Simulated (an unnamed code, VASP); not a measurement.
**Cr (Chromium) in two plane-wave programs**

One calculation is typed for both programs; each brings its own data sets and cutoff. How far apart do they land?

Program: the unnamed code. Level of theory: plane waves, with VASP 6.6.1 beside it; single point at PBE with D3(BJ) and band structure at PBE with D3(BJ). Results are calculated unless marked as measured.

## (1) The starting structure

The structure is cubic, space group Im-3m (No. 229). The conventional cell has a = 2.884 Å, b = 2.884 Å, c = 2.884 Å, α = 90.00°, β = 90.00°, γ = 90.00°. Cr has 8 Cr at 2.50 Å nearest.

## (2) the unnamed code: single point, PBE with D3(BJ)

The unnamed code runs on its default PAW (the set named soft_2) files.

With cell and atoms fixed, the geometry can't cause a difference; cores, projectors, grids and the points listed under the comparison can.

Contents of input.yaml:

```yaml
crystal:
  lattice:
    - [-1.44195, 1.44195, 1.44195]
    - [1.44195, -1.44195, 1.44195]
    - [1.44195, 1.44195, -1.44195]
  atoms:
    - { symbol: Cr, position: [0.0, 0.0, 0.0], spin: 3.0 }
hamiltonian:
  xc: pbe
  pseudopotentials: { kind: paw }
  dispersion: d3bj
magnetization:
  spin_polarized: true
kpoints:
  mp_grid: { grid: [11, 11, 11] }
scf:
  occupations: { method: methfessel_paxton, width: 0.2 }
  n_extra_bands: 7
output:
  forces: true
  stress: true
  eigenvalues: true
```

Run with:

```console
dft run input.yaml --threads 2 --pin off --max-ram 4608MiB --backend cpu --events-out ev --progress --plain --runs-dir out
```

Numbers of over 12 decimals in the logs are rounded to 6 here.

The log of the run:

```text
scf.n_extra_bands = 7 over 7 filled bands (N_el = 14.0): the run solves 14 bands
Engine: dft, aarch64-unknown-linux-gnu
Pseudopotentials: kind: paw
Pseudopotential: Cr, paw, valence charge 14, recommended cutoff 420 eV (normal), Cr.paw
Functional definition: PBE
  parameter kappa = 0.804
  parameter beta = 0.066725
  exchange = pbe_x(kappa = kappa, mu = beta*pi^2/3)
  correlation = pbe_c(beta = beta)
Crystal: 1 atoms, lattice volume = 11.993 Å³
Basis set: ecut = 420 eV, 225 PW (Γ), exchange–correlation on 36×36×36 points (8 copies of the dense FFT grid, shifted against one another)
Bands: 14, of which v1, the nominal top of the filled ones, is band 7 counted from 1 (6 counted from 0)
Symmetry: 48 space group operations
Space group: Im-3m (ITA 229), of the structure as read, at distance tolerance 2.3e-5 Å
Magnetic group: BNS 229.140 (UNI 1642), of the structure as read, at distance tolerance 2.3e-5 Å
k-points: 56 of 1331
Non-local potential: Cr, projectors of the file, l = 0: 3, l = 1: 2, l = 2: 3, l = 3: 1
PAW form: soft (Blöchl's): semilocal exchange-correlation on the pseudo side does not see the compensation charge
PAW one-centre angular grid: Cr, 590 points (default); XC on 64 Gauss nodes
Initial density: superposition of atomic densities (chi_scale 0.1, normalization cell)
Starting moments: Σ|m| = 3 μB on 1 of 1 site
Initial wavefunctions: pseudopotential atomic-orbital guess
Functional: x = pbe(κ = 0.804, μ = 0.219515), c = pbe(β = 0.066725)
SCF iter   1: F=—  HF=-3381.460838 eV  |F-HF|=—  |Δ(HF+E_count)|=         —  Δρ=3.41e-1 (↑3.41e-1 ↓1.44e-1)  dr2=5.92e0  dr2_m=5.88e0  M=0.195 μB ∫|m|=0.197 μB  β_m=0.30  ethr=3.10e-3  ⟨swp⟩=4.1  Hψ=7276  notcnv=0
Mixer restart at iter 1: flushing history
preconditioner: auto → none  [metal: Δε(μ)=0.072 eV  Ē_g=13.869 eV  σ=0.200 eV  W_gap=0.20  n_scr=0 (ndim 8)  ℏωp=26.3 eV  f_vac=0.000  D(μ)=0.53/eV (n_scr^D=0)]
SCF iter   2: F=—  HF=-3378.687606 eV  |F-HF|=—  |Δ(HF+E_count)|=    2.77e0  Δρ=1.73e-1 (↑1.73e-1 ↓1.47e-1)  dr2=2.51e-1  dr2_m=2.74e0  M=0.215 μB ∫|m|=0.216 μB  β_m=0.43  ethr=3.10e-3  ⟨swp⟩=2.0  Hψ=3856  notcnv=0  defer=178
SCF iter   3: F=—  HF=-3378.291852 eV  |F-HF|=—  |Δ(HF+E_count)|=   3.96e-1  Δρ=8.08e-2 (↑8.08e-2 ↓5.70e-2)  dr2=1.03e-1  dr2_m=5.08e-1  M=0.131 μB ∫|m|=0.131 μB  β_m=0.52  ethr=1.79e-3  ⟨swp⟩=2.0  Hψ=2527  notcnv=0  defer=168
SCF iter   4: F=—  HF=-3378.199025 eV  |F-HF|=—  |Δ(HF+E_count)|=   9.28e-2  Δρ=7.17e-3 (↑4.56e-3 ↓7.17e-3)  dr2=2.65e-3  dr2_m=3.30e-3  M=0.028 μB ∫|m|=0.030 μB  β_m=0.76  ethr=7.33e-4  ⟨swp⟩=2.2  Hψ=2106  notcnv=0  defer=168
SCF iter   5: F=—  HF=-3378.199685 eV  |F-HF|=—  |Δ(HF+E_count)|=   6.60e-4  Δρ=2.06e-3 (↑1.79e-3 ↓2.06e-3)  dr2=1.96e-5  dr2_m=3.94e-4  M=0.001 μB ∫|m|=0.003 μB  β_m=0.79  ethr=1.89e-5  ⟨swp⟩=1.6  Hψ=1948  notcnv=0  defer=167
SCF iter   6: F=—  HF=-3378.199643 eV  |F-HF|=—  |Δ(HF+E_count)|=   4.21e-5  Δρ=3.27e-4 (↑2.46e-4 ↓3.27e-4)  dr2=2.85e-6  dr2_m=8.02e-6  M=0.001 μB ∫|m|=0.002 μB  β_m=0.90  ethr=1.40e-7  ⟨swp⟩=2.0  Hψ=2390  notcnv=0  defer=167
SCF iter   7: F=—  HF=-3378.189620 eV  |F-HF|=—  |Δ(HF+E_count)|=         —  Δρ=3.30e-4 (↑2.97e-4 ↓3.30e-4)  dr2=1.49e-5  dr2_m=3.42e-8  M=0.000 μB ∫|m|=0.000 μB  β_m=0.90  ethr=2.03e-8  ⟨swp⟩=2.0  Hψ=2366  notcnv=0  defer=167
Mixer restart at iter 7: flushing history
iteration 7: the input's own smearing fills from here on; a Gaussian of 0.2 eV has filled iterations ahead of it
SCF iter   8: F=—  HF=-3378.189623 eV  |F-HF|=—  |Δ(HF+E_count)|=   2.95e-6  S|Δr|=    0.00e0  Δρ=2.09e-4 (↑2.09e-4 ↓1.97e-4)  dr2=1.42e-5  dr2_m=1.53e-8  M=0.000 μB ∫|m|=0.000 μB  β_m=0.79  ethr=2.03e-8  ⟨swp⟩=2.0  Hψ=2217  notcnv=0  defer=167
SCF iter   9: F=—  HF=-3378.189621 eV  |F-HF|=—  |Δ(HF+E_count)|=   1.93e-6  S|Δr|=    0.00e0  Δρ=1.55e-4 (↑1.39e-4 ↓1.55e-4)  dr2=7.41e-6  dr2_m=1.16e-8  M=0.000 μB ∫|m|=0.000 μB  β_m=0.62  ethr=2.03e-8  ⟨swp⟩=2.0  Hψ=2217  notcnv=0  defer=167
SCF iter  10: F=—  HF=-3378.189619 eV  |F-HF|=—  |Δ(HF+E_count)|=   1.77e-6  S|Δr|=    0.00e0  Δρ=7.38e-5 (↑5.92e-5 ↓7.38e-5)  dr2=1.53e-6  dr2_m=8.51e-9  M=0.000 μB ∫|m|=0.000 μB  β_m=0.81  ethr=2.03e-8  ⟨swp⟩=2.5  Hψ=1866  notcnv=0  defer=167
SCF iter  11: F=—  HF=-3378.189619 eV  |F-HF|=—  |Δ(HF+E_count)|=   4.15e-7  S|Δr|=    0.00e0  Δρ=2.22e-5 (↑1.29e-5 ↓2.22e-5)  dr2=1.03e-7  dr2_m=3.11e-9  M=0.000 μB ∫|m|=0.000 μB  β_m=0.90  ethr=1.09e-8  ⟨swp⟩=1.9  Hψ=1659  notcnv=0  defer=167
SCF iter  12: F=—  HF=-3378.189619 eV  |F-HF|=—  |Δ(HF+E_count)|=   2.80e-8  S|Δr|=    0.00e0  Δρ=2.36e-6 (↑1.84e-6 ↓2.36e-6)  dr2=1.47e-9  dr2_m=2.13e-11  M=-0.000 μB ∫|m|=0.000 μB  β_m=0.95  ethr=7.14e-10  ⟨swp⟩=6.8  Hψ=6401  notcnv=0
SCF iter  13: F=-3378.189619 eV  HF=-3378.189619 eV  |F-HF|=4.09e-12  |Δ(HF+E_count)|=  3.97e-10  S|Δr|=    0.00e0  Δρ=2.29e-7 (↑2.29e-7 ↓1.53e-7)  dr2=2.30e-12  dr2_m=3.49e-12  M=-0.000 μB ∫|m|=0.000 μB  ethr=1.05e-11  ⟨swp⟩=2.3  Hψ=3449  notcnv=0
SCF 1 converged in 13 iterations: F = -3378.189619 eV  dr2 = 2.30e-12
  greatest PAW one-centre occupation: 1.000 electrons in one spin orbital (limit 2), on the Cr atom at site 0 (counted from 0), in its partial waves of l = 0
WARN: the starting moments were not kept: the SCF closed with an absolute magnetisation of 4.8e-6 μB, where they sum to 3 μB in size (1 site). That is at most 0.1 of that sum. Measured as dr2_m measures the in/out step, that magnetisation stands 1.9e-11 eV from none, at or under the dr2_threshold of 1.0e-7 eV: it is no larger than a step whose dr2_m would equal this threshold. The system may hold no moment; this SCF  [...]
this state was not tested for a lower state beside it, because cold or Methfessel-Paxton smearing, or corrected tetrahedra, fill the levels in a way that the test cannot read (fill_not_monotonic; see scf.lower_state_search)
SCF converged after 13 iterations
Magnetization: -0.0000 μB (7.0000 up, 7.0000 down)
Absolute magnetization: 0.0000 μB (∫|ρ↑−ρ↓|, with the PAW one-centre terms)
Spin contamination: 0.0000 ħ² per cell (⟨S²⟩ above its minimum at these occupations)
Per-site moments (μB) at R_I (Å): [(-3.975952851122569e-6, 1.030231)]
Free energy (F): -3378.189619 eV
Harris-Foulkes:  -3378.189619 eV  (|F-HF|=4.09e-12)
Internal energy: -3378.185975 eV  (E = F + TS)
E sigma→0 (E₀):  -3378.188708 eV
Entropy (-TS):   -0.003643 eV (-3.643 meV/atom)
Fermi energy:    18.600823 eV
--- Per-component energies (eV) ---
  E_band       = -155.582217
  E_kinetic    = 342.358052
  E_local      = -1207.148174  (includes V_loc(G=0)·N_el)
  E_nonlocal   = 78.093240
  E_hartree    = 524.083903
  E_xc         = -139.895666
  E_vxc        = -178.471716  (∫ρ·V_xc dr)
  E_paw        = -1194.432425  (= ΣΔE_a)
  E_vpaw       = -238.581748  (= ΣTr[D̂ρ^β])
  E_aug_tail   = 0.000391  (compensation charges beyond the density's cutoff)
  E_ewald      = -1780.769030
  E_disp       = -0.476267  (pairwise vdW)
  E_smearing   = -0.003643  (= −TS)
  E_closure    = -0.000000  (closes the sum)
  Σ components = -3378.189619   (vs F -3378.189619, Δ=0.00e0)
--- Forces (eV/Å), atoms counted from 1 ---
  atom   1  Cr    -0.00000000     0.00000000     0.00000000
  max |Σ_I F_I| component: 1.13e-31 eV/Å
--- Stress (GPa, compression-positive) ---
      -15.332500       0.000000       0.000000
       -0.000000     -15.332500       0.000000
        0.000000       0.000000     -15.332500
  P = ⅓ Tr σ = -15.3325 GPa (-153.325 kbar)
--- Band table (eV; the first three rows and the last of 112) ---
  k-point 0 ↑: bands = [... 3 lower, -24.1070, 10.8471, 17.7492, 17.7492, 17.7492, 19.7197, 19.7197, 40.5951, ... 3 higher]
  k-point 1 ↑: bands = [... 3 lower, -24.1074, 11.1949, 17.6184, 17.7226, 17.9827, 19.5829, 19.7300, 39.6444, ... 3 higher]
  k-point 2 ↑: bands = [... 3 lower, -24.1083, 12.1577, 17.2809, 17.5727, 18.6406, 19.3935, 19.7695, 37.2448, ... 3 higher]
  k-point 55 ↓: bands = [... 3 lower, -24.6608, 14.5982, 14.6030, 20.7305, 20.7305, 20.8822, 27.9947, 29.2443, ... 3 higher]
```

Run time: 2.4 s. Hardware: 2 threads of Arm Neoverse N1, shared host; peak memory 0.26 GiB; 4.1 s of CPU time.

The run ends at a pressure of -15.33 GPa.

## (3) VASP: single point, PBE with D3(BJ)

The same cell, functional, mesh and smearing now go to VASP, with its own data sets and cutoff.

Lines of VASP's logs that name or quote its potential files are left out.

Contents of INCAR:

```
SYSTEM = Cr
PREC = Accurate
ENCUT = 400
EDIFF = 1E-06
NELM = 100
ISMEAR = 1
SIGMA = 0.2
LREAL = .FALSE.
ALGO = Normal
GGA = PE
IVDW = 12
NBANDS = 14
ISPIN = 2
MAGMOM = 3
LASPH = .TRUE.
LMAXMIX = 4
LORBIT = 11
LWAVE = .FALSE.
LCHARG = .FALSE.
KPAR = 4
ISIF = 2
```

Contents of POSCAR:

```
Cr
1.0
   -1.4419500000      1.4419500000      1.4419500000
    1.4419500000     -1.4419500000      1.4419500000
    1.4419500000      1.4419500000     -1.4419500000
Cr
1
Direct
    0.0000000000      0.0000000000      0.0000000000
```

Contents of KPOINTS:

```
Automatic mesh
0
Gamma
11 11 11
0 0 0
```

Potentials, in the order of the species: Cr_pv (PBE family, release 64).

Run with:

```console
mpirun -np 4 vasp_std
```

The log of the run:

```text
[banner, memory and clock lines left out]
running    4 mpi-ranks, on    1 nodes
 distrk:  each k-point on    1 cores,    4 groups
 distr:  one band on    1 cores,    1 groups

 POSCAR found type information on POSCAR Cr
 POSCAR found :  1 types and       1 ions
 LDA part: xc-table for (Slater+PW92), standard interpolation
 POSCAR, INCAR and KPOINTS ok, starting setup
 FFT: planning ... GRIDC
 FFT: planning ... GRID_SOFT
 FFT: planning ... GRID
 WAVECAR not read
 entering main loop
       N       E                     dE             d eps       ncg     rms          rms(c)
DAV:   1     0.684379679988E+02    0.68438E+02   -0.56193E+03  3234   0.806E+02
DAV:   2    -0.866893357795E+01   -0.77107E+02   -0.74069E+02  3316   0.238E+02
DAV:   3    -0.973926453648E+01   -0.10703E+01   -0.10684E+01  3412   0.328E+01
DAV:   4    -0.974369536979E+01   -0.44308E-02   -0.44308E-02  3478   0.207E+00
DAV:   5    -0.974373491969E+01   -0.39550E-04   -0.39549E-04  3448   0.177E-01    0.181E+01
DAV:   6    -0.944028242488E+01    0.30345E+00   -0.29532E+00  3208   0.295E+01    0.402E+00
DAV:   7    -0.949037272491E+01   -0.50090E-01   -0.16620E-01  3208   0.338E+00    0.227E+00
DAV:   8    -0.949381707032E+01   -0.34443E-02   -0.54136E-03  3256   0.943E-01    0.960E-01
DAV:   9    -0.949013003090E+01    0.36870E-02   -0.15765E-03  3250   0.511E-01    0.260E-01
DAV:  10    -0.949045069982E+01   -0.32067E-03   -0.43031E-04  3184   0.181E-01    0.532E-02
DAV:  11    -0.949046423735E+01   -0.13538E-04   -0.10231E-05  3388   0.298E-02    0.230E-02
DAV:  12    -0.949046067267E+01    0.35647E-05   -0.39895E-06  2916   0.145E-02    0.469E-03
DAV:  13    -0.949045991045E+01    0.76222E-06   -0.61327E-07  2090   0.739E-03
   1 F= -.99666052E+01 E0= -.99655023E+01  d E =-.330848E-02  mag=     0.0003
```

OUTCAR, selected parts (step 3):

```text
ion  position               nearest neighbor table
   1  0.000  0.000  0.000-

  LATTYP: Found a body centered cubic cell.
 ALAT       =     2.8839000000

 Subroutine GETGRP returns: Found 48 space group operations
 (whereof 48 operations were pure point group operations)

The static configuration has the point symmetry O_h .

 Found     56 irreducible k-points:

   k-points           NKPTS =     56   k-points in BZ     NKDIM =     56   number of bands    NBANDS=     14

   dimension x,y,z NGX =    16 NGY =   16 NGZ =   16
   dimension x,y,z NGXF=    32 NGYF=   32 NGZF=   32

   ENCUT  =  400.0 eV  29.40 Ry    5.42 a.u.   4.07  4.07  4.07*2*pi/ulx,y,z

   NELECT =      12.0000    total number of electrons

 k-points in reciprocal lattice and weights: Automatic mesh
   0.00000000  0.00000000  0.00000000       0.001
   0.09090909  0.00000000  0.00000000       0.009
   0.18181818  0.00000000  0.00000000       0.009
   0.27272727  0.00000000  0.00000000       0.009
   0.36363636  0.00000000  0.00000000       0.009
   0.45454545  0.00000000  0.00000000       0.009
   0.09090909  0.09090909  0.00000000       0.018
   0.18181818  0.09090909 -0.00000000       0.036
   0.27272727  0.09090909  0.00000000       0.036
[...]
-0.45454545 -0.45454545  0.36363636       0.006
  -0.45454545  0.45454545  0.45454545       0.005

 average (electrostatic) potential at core
       1 -66.3884

 E-fermi :  10.4330

 spin component 1
 k-point     1 :       0.0000    0.0000    0.0000
  band No.  band energies     occupation
    ...
      3     -32.3240      1.00000
      4       2.7243      1.00000
      5       9.5844      1.00000
      6       9.5845      1.00000
      7       9.5845      1.00000
      8      11.5415     -0.00000
      9      11.5415     -0.00000
     10      17.5528      0.00000
     11      32.4544      0.00000
     12      32.4544      0.00000
    ...

 k-point     2 :       0.0909    0.0000    0.0000
  band No.  band energies     occupation
    ...
      3     -32.3239      1.00000
      4       3.0724      1.00000
      5       9.4549      1.00000
      6       9.5584      1.00000
      7       9.8166      1.00006
      8      11.4057     -0.00000
      9      11.5515     -0.00000
     10      17.5532      0.00000
     11      31.5623      0.00000
     12      32.2958      0.00000
    ...

 k-point     3 :       0.1818    0.0000    0.0000
  band No.  band energies     occupation
    ...
      2     -32.3998      1.00000
      3     -32.3248      1.00000
      4       4.0353      1.00000
      5       9.1194      1.00000
      6       9.4103      1.00000
      7      10.4689      0.35083
      8      11.2176     -0.00000
      9      11.5902     -0.00000
     10      17.5528      0.00000
     11      29.1929      0.00000
    ...

 k-point     4 :       0.2727    0.0000    0.0000
  band No.  band energies     occupation
    ...
      2     -32.4719      1.00000
      3     -32.3251      1.00000
      4       5.2845      1.00000
      5       8.7066      1.00000
      6       9.2846      1.00000
      7      11.2608     -0.00000
      8      11.4091     -0.00000
      9      11.6690     -0.00000
     10      17.5525      0.00000
     11      25.9652      0.00000
    ...

 k-point     5 :       0.3636    0.0000    0.0000
  band No.  band energies     occupation
    ...
      2     -32.5376      1.00000
      3     -32.3264      1.00000
      4       6.0753      1.00000
      5       8.3494      1.00000
      6       9.9322      1.00114
      7      11.4446     -0.00000
      8      11.7711     -0.00000
      9      12.3886     -0.00000
     10      17.5508      0.00000
     11      22.6806      0.00000
    ...

 k-point     6 :       0.4545    0.0000    0.0000
  band No.  band energies     occupation
      1     -33.1205      1.00000
      2     -32.5761      1.00000
      3     -32.3271      1.00000
      4       6.2024      1.00000
      5       8.1461      1.00000
      6      11.1765     -0.00000
      7      11.5682     -0.00000
      8      11.8470     -0.00000
      9      13.0437     -0.00000
     10      17.5469      0.00000
    ...

 Edisp (eV)   -0.47615

  Total      -1.29264    -1.29264    -1.29264    -0.00000    -0.00000     0.00000
  in kB    -172.69367  -172.69367  -172.69367    -0.00000    -0.00000     0.00000
  external pressure =     -172.69 kB  Pullay stress =        0.00 kB

  energy-cutoff  :      400.00
  volume of cell :       11.99
      direct lattice vectors                 reciprocal lattice vectors
    -1.441950000  1.441950000  1.441950000     0.000000000  0.346752661  0.346752661
     1.441950000 -1.441950000  1.441950000     0.346752661  0.000000000  0.346752661
     1.441950000  1.441950000 -1.441950000     0.346752661  0.346752661  0.000000000

 POSITION                                       TOTAL-FORCE (eV/Angst)
 -----------------------------------------------------------------------------------
      0.00000      0.00000      0.00000         0.000000      0.000000      0.000000
 -----------------------------------------------------------------------------------
    total drift:                               -0.000000      0.000000      0.000000

  FREE ENERGIE OF THE ION-ELECTRON SYSTEM (eV)
  ---------------------------------------------------
  free  energy   TOTEN  =        -9.9666051510 eV

  energy  without entropy=       -9.9632966747  energy(sigma->0) =       -9.96550233

 total charge
# of ion       s       p       d       tot
------------------------------------------
    1        0.427   6.383   4.169  10.979

 magnetization (x)
# of ion       s       p       d       tot
------------------------------------------
    1        0.000   0.000   0.000   0.000

[... 6 further parts left out ...]
```

The moments of VASP's start collapse, so its state is non-magnetic. At this level the cell is under a tension of 17.3 GPa, so at these settings it is away from equilibrium. Dispersion corrections of this kind ignore metallic screening and tend to overbind metals.

## (4) Comparison

Known differences besides the potentials themselves: the data sets hold 14 valence electrons in the unnamed code (default PAW (the set named soft_2) files) and 12 in VASP; the cutoff is 420 eV in the unnamed code and 400 eV in VASP. Total energies have different zeros and are not compared.

Both answers:

```tsv
quantity	unnamed code	VASP	difference
pressure (GPa)	-15.33	-17.27	+1.94
pressure without the unnamed code's Pulay correction (GPa)	-15.42	-17.27	+1.85
```

The unnamed code's pressure holds a Pulay correction of 0.08 GPa; VASP's holds none.

## (5) Further runs

Further runs change the set-up of one program: the unnamed code's method, potentials or start, or VASP's data sets, cutoff or form of LDA. The table gives the unnamed code less VASP for each quantity, since a change that brings one quantity closer may part another.

```tsv
run	pressure (GPa)
as above	1.9
The unnamed code's all-electron LAPW method	1.8
The unnamed code's larger PAW set (cutoff 1070 eV)	1.8
norm-conserving potentials (cutoff 1279 eV)	1.9
```

Wall times of the further runs, in the table's order: the unnamed code 16 s, the unnamed code 5.3 s and the unnamed code 5.6 s, on 2 threads of Arm Neoverse N1, shared host.

(Continued in part 2 of 2.)

[Lines on the potential files, build, host, timing and source positions are cut from VASP's logs without a mark.]

[Logs are printed without paths, hosts, clocks, repeated set-up lines and the standing remarks that a program may print on its own settings, such as how far it seeks lower states.]

[Hosts, paths, dates, database ids (printed as entryN), source tags and the programs' standing remarks are cut or masked in the printed files.]
